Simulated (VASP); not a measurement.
# MgSc (R-3m) in VASP: further runs, part 2 of 2

VASP 6.6.1.

## 4. Single point, PBEsol

The input, INCAR:

```
SYSTEM = MgSc
PREC = Accurate
ENCUT = 520
EDIFF = 1E-7
ISMEAR = 0
SIGMA = 0.15
LREAL = .False.
LASPH = .True.
NELM = 60
ALGO = Fast
ISIF = 2
LWAVE = .False.
LCHARG = .False.
GGA = PS
NBANDS = 14
```

The input, KPOINTS:

```
Automatic mesh
0
Gamma
  14 14 14
  0 0 0
```

The input, POSCAR:

```
MgSc
1.0
    3.6455880891      0.4383258406      0.4383258406
    0.4383258406      3.6455880891      0.4383258406
    0.4383258406      0.4383258406      3.6455880891
Mg Sc
1 1
Direct
    0.0000000000      0.0000000000      0.0000000000
    0.5000000000      0.5000000000      0.5000000000
```

Potentials or basis: VASP PAW PBE potentials, release 64 (Mg, Sc_sv).

Launch:

```bash
$ cat potpaw_PBE.64/Mg/POTCAR potpaw_PBE.64/Sc_sv/POTCAR > POTCAR
$ mpirun -np 1 vasp_std > vasp.out
```

OUTCAR:

```text
SYSTEM = MgSc
   PREC = Accurate
   ENCUT = 520
   EDIFF = 1E-7
   ISMEAR = 0
   LREAL = .False.
   LASPH = .True.
   NELM = 60
   ISIF = 2
   GGA = PS

 ion  position               nearest neighbor table
   1  0.000  0.000  0.000-   2 2.93   2 2.93   2 2.93   2 2.93   2 2.93   2 2.93
   2  0.500  0.500  0.500-   1 2.93   1 2.93   1 2.93   1 2.93   1 2.93   1 2.93

  LATTYP: Found a trigonal (rhomboedric) cell.
 ALAT       =     3.6979144934
 COS(alpha) =     0.2477620922

  Lattice vectors:

 A1 = (   3.6455880891,   0.4383258406,   0.4383258406)
 A2 = (   0.4383258406,   3.6455880891,   0.4383258406)
 A3 = (   0.4383258406,   0.4383258406,   3.6455880891)

Analysis of symmetry for initial positions (statically):
=====================================================================
 Subroutine PRICEL returns:
 Original cell was already a primitive cell.

 Routine SETGRP: Setting up the symmetry group for a
 trigonal (rhombohedral) supercell.

 Subroutine GETGRP returns: Found 12 space group operations
 (whereof 12 operations were pure point group operations)
 out of a pool of 12 trial point group operations.

The static configuration has the point symmetry D_3d.

Analysis of symmetry for dynamics (positions and initial velocities):
=====================================================================
 Subroutine PRICEL returns:
 Original cell was already a primitive cell.

 Routine SETGRP: Setting up the symmetry group for a
 trigonal (rhombohedral) supercell.

 Subroutine GETGRP returns: Found 12 space group operations
 (whereof 12 operations were pure point group operations)
 out of a pool of 12 trial point group operations.

The dynamic configuration has the point symmetry D_3d.

 Subroutine INISYM returns: Found 12 space group operations
 (whereof 12 operations are pure point group operations),
 and found     1 'primitive' translations

----------------------------------------------------------------------------------------

                                     Primitive cell

  volume of cell :      46.5182

  direct lattice vectors                    reciprocal lattice vectors
     3.645588089  0.438325841  0.438325841     0.281571389 -0.030221013 -0.030221013
     0.438325841  3.645588089  0.438325841    -0.030221013  0.281571389 -0.030221013
     0.438325841  0.438325841  3.645588089    -0.030221013 -0.030221013  0.281571389

  length of vectors
     3.697914493  3.697914493  3.697914493     0.284796535  0.284796535  0.284796535

  position of ions in fractional coordinates (direct lattice)
     0.000000000  0.000000000  0.000000000
     0.500000000  0.500000000  0.500000000

  ion indices of the primitive-cell ions
   primitive index   ion index
                 1           1
                 2           2

----------------------------------------------------------------------------------------

 KPOINTS: Automatic mesh

Automatic generation of k-mesh.
 Grid dimensions read from file:
 generate k-points for:   14   14   14

 Generating k-lattice:

  Cartesian coordinates                     Fractional coordinates (reciprocal lattice)
     0.020112242 -0.002158644 -0.002158644     0.071428571  0.000000000  0.000000000
[... 42 lines left out ...]
   number of dos      NEDOS =    301   number of ions     NIONS =      2
   total plane-waves  NPLWV =  21952
   dimension x,y,z NGX =    28 NGY =   28 NGZ =   28
   dimension x,y,z NGXF=    56 NGYF=   56 NGZF=   56
   ions per type =               1   1
   NGX,Y,Z   is equivalent  to a cutoff of  12.59, 12.59, 12.59 a.u.
   NGXF,Y,Z  is equivalent  to a cutoff of  25.18, 25.18, 25.18 a.u.
 SYSTEM =  MgSc
   PREC   = accura    normal or accurate (medium, high low for compatibility)
   ISTART =      0    job   : 0-new  1-cont  2-samecut
   ICHARG =      2    charge: 1-file 2-atom 10-const
   ISPIN  =      1    spin polarized calculation?
   LNONCOLLINEAR =      F non collinear calculations
   LSORBIT =      F    spin-orbit coupling
   LASPH  =      T    aspherical Exc in radial PAW
   ENCUT  =  520.0 eV  38.22 Ry    6.18 a.u.   6.88  6.88  6.88*2*pi/ulx,y,z
   NELM   =     60;   NELMIN=  2; NELMDL= -5     # of ELM steps
   EDIFF  = 0.1E-06   stopping-criterion for ELM
   LREAL  =      F    real-space projection
   EDIFFG = 0.1E-05   stopping-criterion for IOM
   NSW    =      0    number of steps for IOM
   IBRION =     -1    ionic relax: 0-MD 1-quasi-New 2-CG
   NFREE  =      0    steps in history (QN), initial steepest desc. (CG)
   ISIF   =      2    stress and relaxation
   ISYM   =      2    0-nonsym 1-usesym 2-fastsym
   POTIM  = 0.5000    time-step for ionic-motion
   TEBEG  =    0.0;   TEEND  =   0.0 temperature during run
   PSTRESS=    0.0 pullay stress
   NELECT =      13.0000    total number of electrons
   NUPDOWN=      -1.0000    fix difference up-down
   EMIN   =  10.00;   EMAX   =-10.00  energy-range for DOS
   EFERMI =   0.00;   METHOD = LEGACY
   ISMEAR =     0;   SIGMA  =   0.15  broadening in eV -4-tet -1-fermi 0-gaus
   EFERMI_NEDOS =   21; number of points for ismear=-14 and -15
   IALGO  =     68    algorithm
   IMIX   =      4    mixing-type and parameters
     AMIX     =   0.40;   BMIX     =  1.00
     AMIX_MAG =   1.60;   BMIX_MAG =  1.00
  volume/ion in A,a.u.               =      23.26       156.96
  Fermi-wavevector in a.u.,A,eV,Ry     =   1.070324  2.022618 15.586734  1.145593
  Thomas-Fermi vector in A             =   2.206030
   LORBIT       =      0    0 simple, 1 ext, 2 COOP (PROOUT), +10 PAW based schemes
   GGA     = PS    functional components
   LHFCALC =     F    Hartree Fock is set to
   AEXX    =    0.0000 exact exchange contribution
   IVDW    =     0    specifies the selected vdW correction
   LEPSILON=     F    determine dielectric tensor
   LRPA    =     F    only Hartree local field effects (RPA)
 non-spin polarized calculation
 RMM-DIIS sequential band-by-band and
 Gauss-broadening in eV      SIGMA  =   0.15
  energy-cutoff  :      520.00
  volume of cell :       46.52
 maximum number of plane-waves:      1279
   NGX = 13   NGY = 13   NGZ = 13

 number of electron      13.0000003 magnetization

 Free energy of the ion-electron system (eV)
  ---------------------------------------------------
  ext. energy  EPLUGINS =         0.00000000
  ---------------------------------------------------
  free energy    TOTEN  =        -7.69846624 eV

  energy without entropy =       -7.66237526  energy(sigma->0) =       -7.68042075

 E-fermi :   3.0605     XC(G=0):  -9.3678

 val. band max:        3.0578182606   @ k =  -0.3571  -0.4286   0.2857
 cond. band min:       3.0606566768   @ k =   0.1429   0.0000   0.0000
 fundamental gap:      0.0028384162
 Fermi energy:         3.0605302376

 k-point     1 :       0.0000    0.0000    0.0000
  band No.  band energies     occupation
      1     -46.4773      2.00000
      2     -25.1901      2.00000
      3     -25.1901      2.00000
      4     -25.1390      2.00000
      5      -2.8948      2.00000
      6       3.2273      0.11578
      7       3.2273      0.11578
      8       4.8357      0.00000
      9       4.8357      0.00000
     10       5.2584      0.00000
     11       8.4315      0.00000
     12       8.4315      0.00000
     13       9.2944      0.00000
     14      12.2127      0.00000
[... 377 lines left out ...]
      1     -46.4739      2.00000
      2     -25.2175      2.00000
      3     -25.1934      2.00000
      4     -25.1547      2.00000
      5      -1.7876      2.00000
      6       2.6308      1.99995
      7       3.4199      0.00070
      8       4.0102      0.00000
      9       4.8003      0.00000
     10       5.0734      0.00000
     11       6.7418      0.00000
     12       9.1445      0.00000
     13       9.8979      0.00000
     14      11.0081      0.00000

 [... further k-points ...]

------------------------ aborting loop because EDIFF is reached ----------------------------------------

  FORCE on cell =-STRESS in cart. coord.  units (eV):
  Direction    XX          YY          ZZ          XY          YZ          ZX
  --------------------------------------------------------------------------------------
  -------------------------------------------------------------------------------------
  Total        0.5312718      0.5312718      0.5312718     -1.0216113     -1.0216113     -1.0216113
  in kB       18.2980495     18.2980495     18.2980495    -35.1863100    -35.1863100    -35.1863100
  external PRESSURE =      18.2980495 kB  Pullay stress =       0.0000000 kB

 VOLUME and BASIS-vectors are now :
 -----------------------------------------------------------------------------
  energy-cutoff  :      520.00
  volume of cell :       46.52
      direct lattice vectors                 reciprocal lattice vectors
     3.645588089  0.438325841  0.438325841     0.281571389 -0.030221013 -0.030221013
     0.438325841  3.645588089  0.438325841    -0.030221013  0.281571389 -0.030221013
     0.438325841  0.438325841  3.645588089    -0.030221013 -0.030221013  0.281571389

 POSITION                                       TOTAL-FORCE (eV/Angst)
 -----------------------------------------------------------------------------------
      0.00000      0.00000      0.00000        -0.000000      0.000000     -0.000000
      2.26112      2.26112      2.26112         0.000000     -0.000000      0.000000
 -----------------------------------------------------------------------------------
    total drift:                                0.000000      0.000000      0.000000

  FREE ENERGIE OF THE ION-ELECTRON SYSTEM (eV)
  ---------------------------------------------------
  free  energy   TOTEN  =        -7.6984662399 eV

  energy  without entropy=       -7.6623752578  energy(sigma->0) =       -7.68042075
```

OSZICAR:

```text
N       E                     dE             d eps       ncg     rms          rms(c)
DAV:   1     0.124560100023E+03    0.12456E+03   -0.62949E+03  8302   0.822E+02
DAV:   2    -0.584723625560E+01   -0.13041E+03   -0.12738E+03  8108   0.285E+02
DAV:   3    -0.874286891142E+01   -0.28956E+01   -0.28360E+01 11620   0.563E+01
[... 18 lines left out ...]
RMM:  22    -0.769847470209E+01    0.64654E-04   -0.75553E-05 16041   0.842E-02    0.213E-02
RMM:  23    -0.769846653726E+01    0.81648E-05   -0.16884E-05 15347   0.414E-02    0.587E-03
RMM:  24    -0.769846645320E+01    0.84057E-07   -0.18312E-06 13633   0.158E-02    0.497E-03
RMM:  25    -0.769846625876E+01    0.19444E-06   -0.18288E-07  7933   0.567E-03    0.226E-03
RMM:  26    -0.769846623988E+01    0.18884E-07   -0.22829E-07  7743   0.474E-03
   1 F= -.76984662E+01 E0= -.76804207E+01  d E =-.360910E-01
```

stdout:

```text
POSCAR found type information on POSCAR MgSc
 POSCAR found :  2 types and       2 ions
 scaLAPACK will be used
 -----------------------------------------------------------------------------
|                                                                             |
|                                                                             |
|     You enforced a specific xc type in the INCAR file but a different       |
|     I HOPE YOU KNOW WHAT YOU ARE DOING!                                     |
|                                                                             |
 -----------------------------------------------------------------------------

 LDA part: xc-table for (Slater+PW92), standard interpolation
 POSCAR, INCAR and KPOINTS ok, starting setup
 FFT: planning ... GRIDC
 FFT: planning ... GRID_SOFT
 FFT: planning ... GRID
 WAVECAR not read
 entering main loop
```

Wall time 4.1 min (1 thread of Intel Xeon Platinum 8375C at 2.90GHz (Ice Lake), shared host); peak memory 0.32 GiB.

Results:

| Quantity | Value |
| --- | --- |
| Free energy | -7.6985 eV |
| Pressure | 1.8 GPa |
| Band gap on the k mesh | zero (an odd number of electrons rules out a gap without spin polarisation) |

Levels at points of the mesh, in eV from the Fermi level:
```
           k point  band 3  band 4  band 5  band 6  band 7  band 8  band 9  band 10
(0.00, 0.00, 0.00)  -28.25  -28.20   -5.96    0.17    0.17    1.78    1.78     2.20
(0.50, 0.00, 0.00)  -28.25  -28.21   -2.94   -2.94    0.18    1.53    1.59     1.97
(0.50, 0.50, 0.00)  -28.29  -28.23   -2.35   -1.03   -0.43    0.99    1.68     1.72
(0.50, 0.50, 0.50)  -28.28  -28.28   -1.78   -0.46   -0.46   -0.32    2.81     2.81
```

Caveat: the PAW data sets were made with another functional, which shifts forces and pressure a little.

## 5. Single point, PBEsol

The input, INCAR:

```
PREC = Accurate
ENCUT = 520
EDIFF = 1E-6
ISMEAR = 0
SIGMA = 0.15
LREAL = F
LASPH = T
NELM = 80
ALGO = Fast
ISIF = 2
LWAVE = F
LCHARG = F
GGA = PS
NBANDS = 14
```

The input, KPOINTS:

```
regular mesh
0
Gamma
  14 14 14
```

The input, POSCAR:

```
MgSc
1.0
    3.6955225191     -0.5685419260     -0.5685419260
   -0.5685419260      3.6955225191     -0.5685419260
   -0.5685419260     -0.5685419260      3.6955225191
Mg Sc
1 1
Direct
    0.0000000000      0.0000000000      0.0000000000
    0.5000000000      0.5000000000      0.5000000000
```

Launch:

```bash
$ cat potpaw_PBE.64/Mg/POTCAR potpaw_PBE.64/Sc_sv/POTCAR > POTCAR
$ mpirun -np 1 vasp_std > vasp.out
```

It took 2.5 min on 1 thread of Intel Xeon Platinum 8375C at 2.90GHz (Ice Lake), shared host; peak memory 0.32 GiB.

The run converged. Its results:

| Quantity | Value |
| --- | --- |
| Free energy | -4.7671 eV |
| Pressure | 11.2 GPa |
| Band gap on the k mesh | zero (an odd number of electrons rules out a gap without spin polarisation) |

Stress tensor (GPa, compression positive):
```
11.24 27.81 27.81
27.81 11.24 27.81
27.81 27.81 11.24
```

Levels at points of the mesh, in eV from the Fermi level:
```
           k point  band 3  band 4  band 5  band 6  band 7  band 8  band 9  band 10  band 11  band 12
(0.00, 0.00, 0.00)  -28.18  -28.18   -5.80    0.15    0.15    0.62    1.82     1.82     6.54     6.61
(0.50, 0.00, 0.00)  -28.22  -28.18   -2.65   -2.49    0.06    0.56    1.81     1.84     3.01     5.42
(0.50, 0.50, 0.00)  -28.24  -28.19   -2.64   -1.53   -0.23    0.84    1.28     2.70     2.87     3.61
(0.50, 0.50, 0.50)  -28.24  -28.24   -1.48   -1.48    0.09    1.68    2.02     2.02     2.54     2.54
```

Caveat: the pressure is far from zero, so the cell isn’t at rest at this level; the potentials were made for another functional, which shifts forces and pressure.

## 6. The runs side by side

| cell | further INCAR settings | gap on the mesh (eV) | pressure (GPa) |
| --- | --- | --- | --- |
| a = 3.924 Å, angles 109.5°, 2 atoms | ALGO = Fast; EDIFF = 1e-07; NBANDS = 14 | none | 25.2 |
| a = 3.683 Å, angles 101.4°, 2 atoms | ALGO = Fast; EDIFF = 1e-07; NBANDS = 14 | none | 3.9 |
| a = 3.698 Å, angles 75.7°, 2 atoms | ALGO = Fast; EDIFF = 1e-07; NBANDS = 14 | none | 1.8 |
| a = 3.782 Å, angles 105.7°, 2 atoms | ALGO = Fast; EDIFF = 1e-06; NBANDS = 14 | none | 11.2 |

Alike in all rows: task single point; level PBEsol; potentials or basis VASP PAW PBE potentials, release 64 (Mg, Sc_sv); no spin polarisation; k mesh 14 × 14 × 14; cutoff (eV) 520; smearing gaussian 0.15 eV.

Caveats: the pressure is far from zero, so the cell isn’t at rest at this level (at least some runs); the potentials were made for another functional, which shifts forces and pressure (at least some runs); atoms lie so close that the PAW spheres overlap strongly, which falsifies energies and pressures (at least some runs); the PAW data sets were made with another functional, which shifts forces and pressure a little (at least some runs).

Absolute energies hang on the potentials; compare differences alone.
